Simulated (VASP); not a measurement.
# CrCu7O4 (R-3m) in VASP: single point with PBEsol+U

Aim: the single point of CrCu7O4 with PBEsol+U.

Program: VASP 6.6.1. These are calculated values, not measurements. Logs are shortened: lines on timing, memory, paths and dates and some standing lists are left out, and cuts for length are marked.

## 1. The cell of the first run

The structure is trigonal, space group R-3m (No. 166). Conventional cell: a = 6.038 Å, b = 6.038 Å, c = 14.790 Å, α = 90.00°, β = 90.00°, γ = 120.00°. Within 2.6 Å of Cr (site symmetry -3m) lie 2 O at 1.97 Å. Cu (site symmetry -3m) has 2 O at 1.84 Å within 2.4 Å. Within 2.4 Å of Cu (site symmetry 2/m) lie 2 O at 1.81 Å. Within 2.5 Å of Cu (site symmetry 2/m) lie 2 O at 1.85 Å. O (site symmetry 3m) has 3 Cu at 1.81 Å and 1 Cr at 1.97 Å within 2.4 Å. Within 2.4 Å of O (site symmetry 3m) lie 4 Cu at 1.84 to 1.85 Å.

## 2. Single point, PBEsol+U, collinear spin, ferromagnetic start

The input, INCAR:

```
PREC = Accurate
ENCUT = 600
EDIFF = 1E-6
ISMEAR = 0
SIGMA = 0.05
LREAL = False
LASPH = True
NELM = 200
ALGO = Normal
ISIF = 2
LWAVE = False
LCHARG = True
ISPIN = 2
MAGMOM = 2.5 0 0 0 0 0 0 0 0 0 0 0
LORBIT = 11
NUPDOWN = 2.5
LMAXMIX = 4
LDAU = True
LDAUTYPE = 2
LDAUL = 2 -1 -1
LDAUU = 5 0 0
LDAUJ = 0 0 0
LDAUPRINT = 1
GGA = PS
LELF = True
LVHAR = True
NBANDS = 72
GGA_COMPAT = False
```

The input, KPOINTS:

```
Automatic mesh
0
Gamma
  4 4 4
```

The input, POSCAR:

```
CrCu7O4
1.0
    0.0000000000      4.2696000000      4.2696000000
    4.2696000000      0.0000000000      4.2696000000
    4.2696000000      4.2696000000      0.0000000000
Cr Cu O
1 7 4
Direct
    0.1250000000      0.1250000000      0.1250000000
    0.6250000000      0.6250000000      0.6250000000
    0.1250000000      0.1250000000      0.6250000000
    0.6250000000      0.6250000000      0.1250000000
    0.6250000000      0.1250000000      0.1250000000
    0.1250000000      0.6250000000      0.6250000000
    0.1250000000      0.6250000000      0.1250000000
    0.6250000000      0.1250000000      0.6250000000
    0.9921236743      0.9921236743      0.9921236743
    0.5005588809      0.5005588809      0.5005588809
    0.2578763257      0.2578763257      0.2578763257
    0.7494411191      0.7494411191      0.7494411191
```

Potentials or basis: VASP PAW PBE potentials, release 64 (Cr_pv, Cu, O).

Started as:

```console
$ cat potpaw_PBE.64/Cr_pv/POTCAR potpaw_PBE.64/Cu/POTCAR potpaw_PBE.64/O/POTCAR > POTCAR
$ mpirun -np 1 vasp_std > vasp.out
```

OUTCAR:

```text
PREC = Accurate
   ENCUT = 600
   EDIFF = 1E-6
   ISMEAR = 0
   LREAL = False
   LASPH = True
   NELM = 200
   ISIF = 2
   ISPIN = 2
   LORBIT = 11
   NUPDOWN = 2.5
   GGA = PS

 ion  position               nearest neighbor table
   1  0.125  0.125  0.125-   9 1.97  11 1.97
   2  0.625  0.625  0.625-  10 1.84  12 1.84
   3  0.125  0.125  0.625-   9 1.81  11 1.81
   4  0.625  0.625  0.125-  10 1.85  12 1.85
   5  0.625  0.125  0.125-   9 1.81  11 1.81
   6  0.125  0.625  0.625-  10 1.85  12 1.85
   7  0.125  0.625  0.125-   9 1.81  11 1.81
   8  0.625  0.125  0.625-  10 1.85  12 1.85
   9  0.992  0.992  0.992-   3 1.81   5 1.81   7 1.81   1 1.97
  10  0.501  0.501  0.501-   2 1.84   4 1.85   6 1.85   8 1.85
  11  0.258  0.258  0.258-   3 1.81   5 1.81   7 1.81   1 1.97
  12  0.749  0.749  0.749-   2 1.84   4 1.85   6 1.85   8 1.85

  LATTYP: Found a face centered cubic cell.
 ALAT       =     8.5392000000

  Lattice vectors:

 A1 = (   0.0000000000,   4.2696000000,   4.2696000000)
 A2 = (   4.2696000000,   0.0000000000,   4.2696000000)
 A3 = (   4.2696000000,   4.2696000000,   0.0000000000)

Analysis of symmetry for initial positions (statically):
=====================================================================
 Subroutine PRICEL returns:
 Original cell was already a primitive cell.

 Routine SETGRP: Setting up the symmetry group for a
 face centered cubic supercell.

 Subroutine GETGRP returns: Found 12 space group operations
 (whereof  6 operations were pure point group operations)
 out of a pool of 48 trial point group operations.

The static configuration has the point symmetry C_3v.
 The point group associated with its full space group is D_3d.

Analysis of symmetry for dynamics (positions and initial velocities):
=====================================================================
 Subroutine PRICEL returns:
 Original cell was already a primitive cell.

 Routine SETGRP: Setting up the symmetry group for a
 face centered cubic supercell.

 Subroutine GETGRP returns: Found 12 space group operations
 (whereof  6 operations were pure point group operations)
 out of a pool of 48 trial point group operations.

The dynamic configuration has the point symmetry C_3v.
 The point group associated with its full space group is D_3d.

Analysis of structural, dynamic, and magnetic symmetry:
=====================================================================
 Subroutine PRICEL returns:
[... 212 lines left out ...]
 k-point     1 :       0.0000    0.0000    0.0000
  band No.  band energies     occupation
      1     -38.5332      1.00000
      2     -38.3604      1.00000
      3     -38.3603      1.00000
      4     -15.1929      1.00000
      5     -14.9690      1.00000
      6     -14.4584      1.00000
[... 912 lines left out ...]
     67       9.6015      0.00000
     68      11.6350      0.00000
 Fermi energy:         6.4236300552

 spin component 2

 k-point     1 :       0.0000    0.0000    0.0000
  band No.  band energies     occupation
      1     -35.5768      1.00000
      2     -34.5654      1.00000
      3     -34.5654      1.00000
      4     -15.2566      1.00000
      5     -15.0760      1.00000
      6     -14.5621      1.00000
[... 912 lines left out ...]
     67      10.9015      0.00000
     68      11.7704      0.00000
 [bands above 68 left out]

------------------------ aborting loop because EDIFF is reached ----------------------------------------

  FORCE on cell =-STRESS in cart. coord.  units (eV):
  Direction    XX          YY          ZZ          XY          YZ          ZX
  --------------------------------------------------------------------------------------
  -------------------------------------------------------------------------------------
  Total        1.0225843      1.0225843      1.0225843     -0.5085773     -0.5085773     -0.5085773
  in kB       10.5249035     10.5249035     10.5249035     -5.2345092     -5.2345092     -5.2345092
  external PRESSURE =      10.5249035 kB  Pullay stress =       0.0000000 kB

 VOLUME and BASIS-vectors are now :
 -----------------------------------------------------------------------------
  energy-cutoff  :      600.00
  volume of cell :      155.67
      direct lattice vectors                 reciprocal lattice vectors
     0.000000000  4.269600000  4.269600000    -0.117106989  0.117106989  0.117106989
     4.269600000  0.000000000  4.269600000     0.117106989 -0.117106989  0.117106989
     4.269600000  4.269600000  0.000000000     0.117106989  0.117106989 -0.117106989

 POSITION                                       TOTAL-FORCE (eV/Angst)
 -----------------------------------------------------------------------------------
      1.06740      1.06740      1.06740         0.000000      0.000000      0.000000
      5.33700      5.33700      5.33700         0.000000      0.000000      0.000000
      3.20220      3.20220      1.06740         0.000000      0.000000      0.000000
      3.20220      3.20220      5.33700         0.000000      0.000000      0.000000
      1.06740      3.20220      3.20220         0.000000      0.000000      0.000000
      5.33700      3.20220      3.20220         0.000000      0.000000      0.000000
      3.20220      1.06740      3.20220         0.000000      0.000000      0.000000
      3.20220      5.33700      3.20220         0.000000      0.000000      0.000000
      8.47194      8.47194      8.47194         0.120878      0.120878      0.120878
      4.27437      4.27437      4.27437         0.063192      0.063192      0.063192
      2.20206      2.20206      2.20206        -0.120878     -0.120878     -0.120878
      6.39963      6.39963      6.39963        -0.063192     -0.063192     -0.063192
 -----------------------------------------------------------------------------------
    total drift:                                0.000000     -0.000000      0.000000

  FREE ENERGIE OF THE ION-ELECTRON SYSTEM (eV)
  ---------------------------------------------------
  free  energy   TOTEN  =       -62.3474229142 eV

  energy  without entropy=      -62.3418115622  energy(sigma->0) =      -62.34461724

 total charge

# of ion       s       p       d       tot
------------------------------------------
    1        0.262   6.181   4.161  10.604
    2        0.434   0.332   9.219   9.985
    3        0.445   0.369   9.212  10.026
    4        0.429   0.344   9.196   9.969
    5        0.445   0.369   9.212  10.026
    6        0.429   0.344   9.196   9.969
    7        0.445   0.369   9.212  10.026
    8        0.429   0.344   9.196   9.969
    9        1.543   3.501   0.000   5.044
   10        1.549   3.449   0.000   4.998
   11        1.543   3.501   0.000   5.044
   12        1.549   3.449   0.000   4.998
--------------------------------------------------
tot          9.503  22.553  68.603 100.659

 magnetization (x)

# of ion       s       p       d       tot
------------------------------------------
    1       -0.041   0.016   3.535   3.511
    2       -0.007  -0.002  -0.048  -0.057
    3       -0.003  -0.008  -0.053  -0.064
    4       -0.013  -0.011  -0.135  -0.159
    5       -0.003  -0.008  -0.053  -0.064
    6       -0.013  -0.011  -0.135  -0.159
    7       -0.003  -0.008  -0.053  -0.064
    8       -0.013  -0.011  -0.135  -0.159
    9       -0.008  -0.022   0.000  -0.030
   10       -0.016  -0.065   0.000  -0.081
   11       -0.008  -0.022   0.000  -0.030
   12       -0.016  -0.065   0.000  -0.081
--------------------------------------------------
tot         -0.146  -0.216   2.924   2.563
```

stdout:

```text
POSCAR found type information on POSCAR CrCuO
 POSCAR found :  3 types and      12 ions
 scaLAPACK will be used
 -----------------------------------------------------------------------------
|                                                                             |
|                                                                             |
|     You enforced a specific xc type in the INCAR file but a different       |
|     I HOPE YOU KNOW WHAT YOU ARE DOING!                                     |
|                                                                             |
 -----------------------------------------------------------------------------

 LDA part: xc-table for (Slater+PW92), standard interpolation
 POSCAR, INCAR and KPOINTS ok, starting setup
 FFT: planning ... GRIDC
 FFT: planning ... GRID_SOFT
 FFT: planning ... GRID
 WAVECAR not read
 entering main loop
```

Wall time 20 min (1 thread of Intel Xeon 8259CL, shared host); peak memory 0.56 GiB.

Results:

```yaml
Free_energy: -62.3474 eV
Pressure: 1.1 GPa
Largest_force: 0.209 eV/Å
Net_moment: 2.50 μB per cell
Site_moments: Cr +3.51; Cu -0.06, -0.16 (each value once); O -0.03, -0.08 (each value once) μB
Valence_electrons_inside_the_program's_atomic_spheres: Cr 10.60; Cu 9.98, 10.03, 9.97 (each value once); O 5.04, 5.00 (each value once)
```

Forces on the atoms (eV/Å):
```
Cr   0.000  0.000  0.000
Cu   0.000  0.000  0.000
Cu   0.000  0.000  0.000
Cu   0.000  0.000  0.000
Cu   0.000  0.000  0.000
Cu   0.000  0.000  0.000
Cu   0.000  0.000  0.000
Cu   0.000  0.000  0.000
O    0.121  0.121  0.121
O    0.063  0.063  0.063
O   -0.121 -0.121 -0.121
O   -0.063 -0.063 -0.063
```

Stress tensor (GPa, compression positive):
```
 1.05 -0.52 -0.52
-0.52  1.05 -0.52
-0.52 -0.52  1.05
```

Eigenvalues of the final occupation matrices:
```tsv
site	spin	trace	eigenvalues
site 1 d	1	3.87	0.23 0.89 0.89 0.93 0.93
site 1 d	2	0.32	0.01 0.01 0.03 0.03 0.23
```

Caveat: the PAW data sets were made with another functional, which shifts forces and pressure a little; the total moment is fixed, so each spin has its own Fermi level; only a ferromagnetic start was run, and an antiferromagnetic order may lie lower in energy. The state reached can hang on the start; a lower one may exist.
